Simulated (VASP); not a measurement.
## Vibrations of EuTiO3 at several levels of theory

Aim: the vibrations of EuTiO3 at the zone centre, at several levels of theory. The starting structure is a measured crystal structure from the Crystallography Open Database. These runs hold a net moment, 7.0 μB a cell; experiment finds antiferromagnetic order in this phase at low temperature (arxiv:0706.1882), so these aren't the modes of its ground state.

Main program and level: VASP 6.6.1; Kohn-Sham DFT with plane waves and PAW; LDA+U (Eu f 6 eV, Ti d 4 eV), PBEsol+U (Eu f 6 eV, Ti d 4 eV), PBE+U (Eu f 6 eV, Ti d 4 eV), PBEsol + D3(BJ)+U (Eu f 6 eV, Ti d 4 eV), r2SCAN+U (Eu f 6 eV, Ti d 4 eV) and r2SCAN + rVV10+U (Eu f 6 eV, Ti d 4 eV).

### 1. Starting point

Symmetry: Pm-3m, No. 221, cubic system. The conventional cell has a = 3.905 Å, b = 3.905 Å, c = 3.905 Å, α = 90.00°, β = 90.00°, γ = 90.00°. Nearest to Eu lie 12 O at 2.76 Å. Nearest to Ti lie 6 O at 1.95 Å. Nearest to O lie 2 Ti at 1.95 Å and 4 Eu at 2.76 Å. Farther neighbours and most contacts between anions are not listed.

Structure file:

```xyz
5
Lattice="3.9050 0.0000 0.0000 0.0000 3.9050 0.0000 0.0000 0.0000 3.9050" Properties=species:S:1:pos:R:3 pbc="T T T"
Eu    0.0000    0.0000    0.0000
Ti    1.9525    1.9525    1.9525
O     1.9525    0.0000    1.9525
O     0.0000    1.9525    1.9525
O     1.9525    1.9525    0.0000
```

### 2. Modes with LDA+U (Eu f 6 eV, Ti d 4 eV)

LDA, the lowest rung, knows the local density alone. The U is chosen by hand, not computed for this crystal, and pushes the named shell towards whole occupations. The cell comes from a relaxation at this level, not shown (58.55 Å³).

The input, INCAR:

```
SYSTEM = EuTiO3
PREC = Accurate
ENCUT = 520
EDIFF = 1E-08
NELM = 150
ISMEAR = 0
SIGMA = 0.03
LREAL = .FALSE.
ALGO = Normal
GGA = CA
NBANDS = 37
ISPIN = 2
MAGMOM = 7 1 0 0 0
LDAU = .TRUE.
LDAUTYPE = 2
LDAUL = 3 2 -1
LDAUU = 6 4 0
LDAUJ = 0 0 0
LDAUPRINT = 1
LASPH = .TRUE.
LMAXMIX = 6
AMIX = 0.2
BMIX = 1E-04
AMIX_MAG = 0.8
BMIX_MAG = 1E-04
LORBIT = 11
LWAVE = .FALSE.
LCHARG = .FALSE.
KPAR = 8
IBRION = 6
NFREE = 2
POTIM = 0.015
NSW = 1
ISIF = 2
```

The input, POSCAR:

```
EuTiO3
1.0
    3.8830152061      0.0000000000      0.0000000000
    0.0000000000      3.8830152061      0.0000000000
    0.0000000000      0.0000000000      3.8830152061
Eu Ti O
1 1 3
Direct
    0.0000000000      0.0000000000      0.0000000000
    0.5000000000      0.5000000000      0.5000000000
    0.5000000000      0.0000000000      0.5000000000
    0.0000000000      0.5000000000      0.5000000000
    0.5000000000      0.5000000000      0.0000000000
```

The input, KPOINTS:

```
Automatic mesh
0
Gamma
6 6 6
0 0 0
```

The projector-augmented-wave data sets are Eu, Ti_sv and O (PBE family, release 64).

Launch:

```sh
mpirun -np 8 vasp_std
```

Output:

```text
[banner, memory and clock lines left out]
running    8 mpi-ranks, on    1 nodes
 distrk:  each k-point on    1 cores,    8 groups
 distr:  one band on    1 cores,    1 groups

 POSCAR found type information on POSCAR EuTiO
 POSCAR found :  3 types and       5 ions
|                                                                             |
|           W    W    AA    RRRRR   N    N  II  N    N   GGGG   !!!           |
|           W    W   A  A   R    R  NN   N  II  NN   N  G    G  !!!           |
|           W    W  A    A  R    R  N N  N  II  N N  N  G       !!!           |
|           W WW W  AAAAAA  RRRRR   N  N N  II  N  N N  G  GGG   !            |
|           WW  WW  A    A  R   R   N   NN  II  N   NN  G    G                |
|           W    W  A    A  R    R  N    N  II  N    N   GGGG   !!!           |
|                                                                             |
|     For optimal performance we recommend to set                             |
|       NCORE = 2 up to number-of-cores-per-socket                            |
|     NCORE specifies how many cores store one orbital (NPAR=cpu/NCORE).      |
|     This setting can greatly improve the performance of VASP for DFT.       |
|     The default, NCORE=1 might be grossly inefficient on modern             |
|     multi-core architectures or massively parallel machines. Do your        |
|     Unfortunately you need to use the default for GW and RPA                |
|     calculations (for HF NCORE is supported but not extensively tested      |
|     yet).                                                                   |
|                                                                             |

|                                                                             |
|               ----> ADVICE to this user running VASP <----                  |
|                                                                             |
|     You enforced a specific xc type in the INCAR file but a different       |
|     [... a line on the potential file left out ...]
|     I HOPE YOU KNOW WHAT YOU ARE DOING!                                     |
|                                                                             |

 LDA part: xc-table for (Slater(with rela. corr.)+CA(PZ))
 , standard interpolation
 POSCAR, INCAR and KPOINTS ok, starting setup
 FFT: planning ... GRIDC
 FFT: planning ... GRID_SOFT
 FFT: planning ... GRID
 WAVECAR not read
 entering main loop
       N       E                     dE             d eps       ncg     rms          rms(c)
DAV:   1     0.470434524082E+03    0.47043E+03   -0.20484E+04  4532   0.522E+03
DAV:   2     0.188051645351E+02   -0.45163E+03   -0.38759E+03  4341   0.764E+02
DAV:   3    -0.473764706354E+02   -0.66182E+02   -0.64884E+02  4783   0.193E+02
DAV:   4    -0.531971192959E+02   -0.58206E+01   -0.57913E+01  5704   0.432E+01
DAV:   5    -0.538567219283E+02   -0.65960E+00   -0.65877E+00  5014   0.129E+01    0.392E+01
DAV:   6    -0.514183961910E+02    0.24383E+01   -0.11376E+01  4610   0.369E+01    0.194E+01
DAV:   7    -0.500681187059E+02    0.13503E+01   -0.99731E+00  5131   0.269E+01    0.143E+01
DAV:   8    -0.501035628647E+02   -0.35444E-01   -0.15635E+00  4739   0.127E+01    0.128E+01
DAV:   9    -0.500774027033E+02    0.26160E-01   -0.26976E-01  5026   0.681E+00    0.854E+00
DAV:  10    -0.500689437352E+02    0.84590E-02   -0.93922E-02  4683   0.514E+00    0.427E+00
DAV:  11    -0.500623418385E+02    0.66019E-02   -0.61342E-02  5161   0.222E+00    0.203E+00
DAV:  12    -0.500662464798E+02   -0.39046E-02   -0.12783E-02  4722   0.181E+00    0.174E+00
DAV:  13    -0.500649654033E+02    0.12811E-02   -0.22288E-03  5084   0.505E-01    0.145E+00
DAV:  14    -0.500648472117E+02    0.11819E-03   -0.38193E-04  5206   0.219E-01    0.124E+00
[...]
DAV:  18    -0.500638460773E+02   -0.37621E-05   -0.27629E-05  5528   0.593E-02    0.907E-02
DAV:  19    -0.500638460646E+02    0.12701E-07   -0.57802E-06  5229   0.325E-02    0.251E-02
DAV:  20    -0.500638456768E+02    0.38780E-06   -0.20646E-06  5472   0.146E-02    0.114E-02
DAV:  21    -0.500638454725E+02    0.20425E-06   -0.13801E-06  5120   0.196E-02    0.374E-03
DAV:  22    -0.500638455029E+02   -0.30403E-07   -0.99612E-07  5451   0.116E-02    0.887E-03
DAV:  23    -0.500638455185E+02   -0.15566E-07   -0.14455E-07  4492   0.208E-03    0.685E-03
DAV:  24    -0.500638455021E+02    0.16431E-07   -0.41850E-08  3555   0.366E-03    0.610E-03
DAV:  25    -0.500638455077E+02   -0.56798E-08   -0.23795E-08  3302   0.137E-03
   1 F= -.50063846E+02 E0= -.50063846E+02  d E =-.143326E-18  mag=     7.0000
[... from here on, the cycles between the ionic steps are left out ...]
   2 F= -.50063524E+02 E0= -.50063524E+02  d E =-.149099E-18  mag=     7.0000
   3 F= -.50063524E+02 E0= -.50063524E+02  d E =-.147979E-18  mag=     7.0000
   4 F= -.50062679E+02 E0= -.50062679E+02  d E =-.108537E-18  mag=     7.0000
   5 F= -.50062679E+02 E0= -.50062679E+02  d E =-.110745E-18  mag=     7.0000
   6 F= -.50063441E+02 E0= -.50063441E+02  d E =-.136684E-18  mag=     7.0000
   7 F= -.50063441E+02 E0= -.50063441E+02  d E =-.149330E-18  mag=     7.0000
   8 F= -.50061813E+02 E0= -.50061813E+02  d E =-.138861E-18  mag=     7.0000
 Finite differences progress:
  Degree of freedom:   4/  4
  Displacement:        1/  2
  Total:               7/  8
 bond charge predicted
       N       E                     dE             d eps       ncg     rms          rms(c)
DAV:   1    -0.500558812539E+02    0.59314E-02   -0.39805E+00  5962   0.808E+00    0.278E-01
DAV:   2    -0.500631237048E+02   -0.72425E-02   -0.85364E-02  9844   0.250E+00    0.200E-01
DAV:   3    -0.500621202164E+02    0.10035E-02   -0.29177E-03  8079   0.294E-01    0.119E-01
DAV:   4    -0.500618172821E+02    0.30293E-03   -0.14322E-03  8181   0.231E-01    0.501E-02
DAV:   5    -0.500618143912E+02    0.28909E-05   -0.24895E-04  8228   0.114E-01    0.332E-02
DAV:   6    -0.500618146273E+02   -0.23612E-06   -0.43299E-05 10087   0.486E-02    0.203E-02
DAV:   7    -0.500618130847E+02    0.15426E-05   -0.86823E-06  9947   0.197E-02    0.126E-02
DAV:   8    -0.500618127894E+02    0.29527E-06   -0.22421E-06  8923   0.876E-03    0.659E-03
DAV:   9    -0.500618126341E+02    0.15528E-06   -0.65218E-07  9309   0.653E-03    0.339E-03
DAV:  10    -0.500618126390E+02   -0.48340E-08   -0.14209E-07  8494   0.284E-03    0.141E-03
DAV:  11    -0.500618126365E+02    0.24311E-08   -0.30021E-08  6403   0.146E-03
   9 F= -.50061813E+02 E0= -.50061813E+02  d E =-.170447E-18  mag=     7.0000
 Finite differences progress:
  Degree of freedom:   4/  4
  Displacement:        2/  2
  Total:               8/  8
```

Run time: 2.4 min. Hardware: 8 MPI ranks of Intel Xeon 6975P-C (Granite Rapids), shared host; peak memory 3.8 GiB.

Lines that name or quote the potential files are left out of all logs, and their timing lines are given in words.

(Part 1 of 4 ends here.)

[Lines on the potential files, build, host, timing and source positions are cut from VASP's logs without a mark.]

[Logs are printed without paths, hosts, clocks, repeated set-up lines and the standing remarks that a program may print on its own settings, such as how far it seeks lower states.]

[Hosts, paths, dates, database ids (printed as entryN), source tags and the programs' standing remarks are cut or masked in the printed files.]
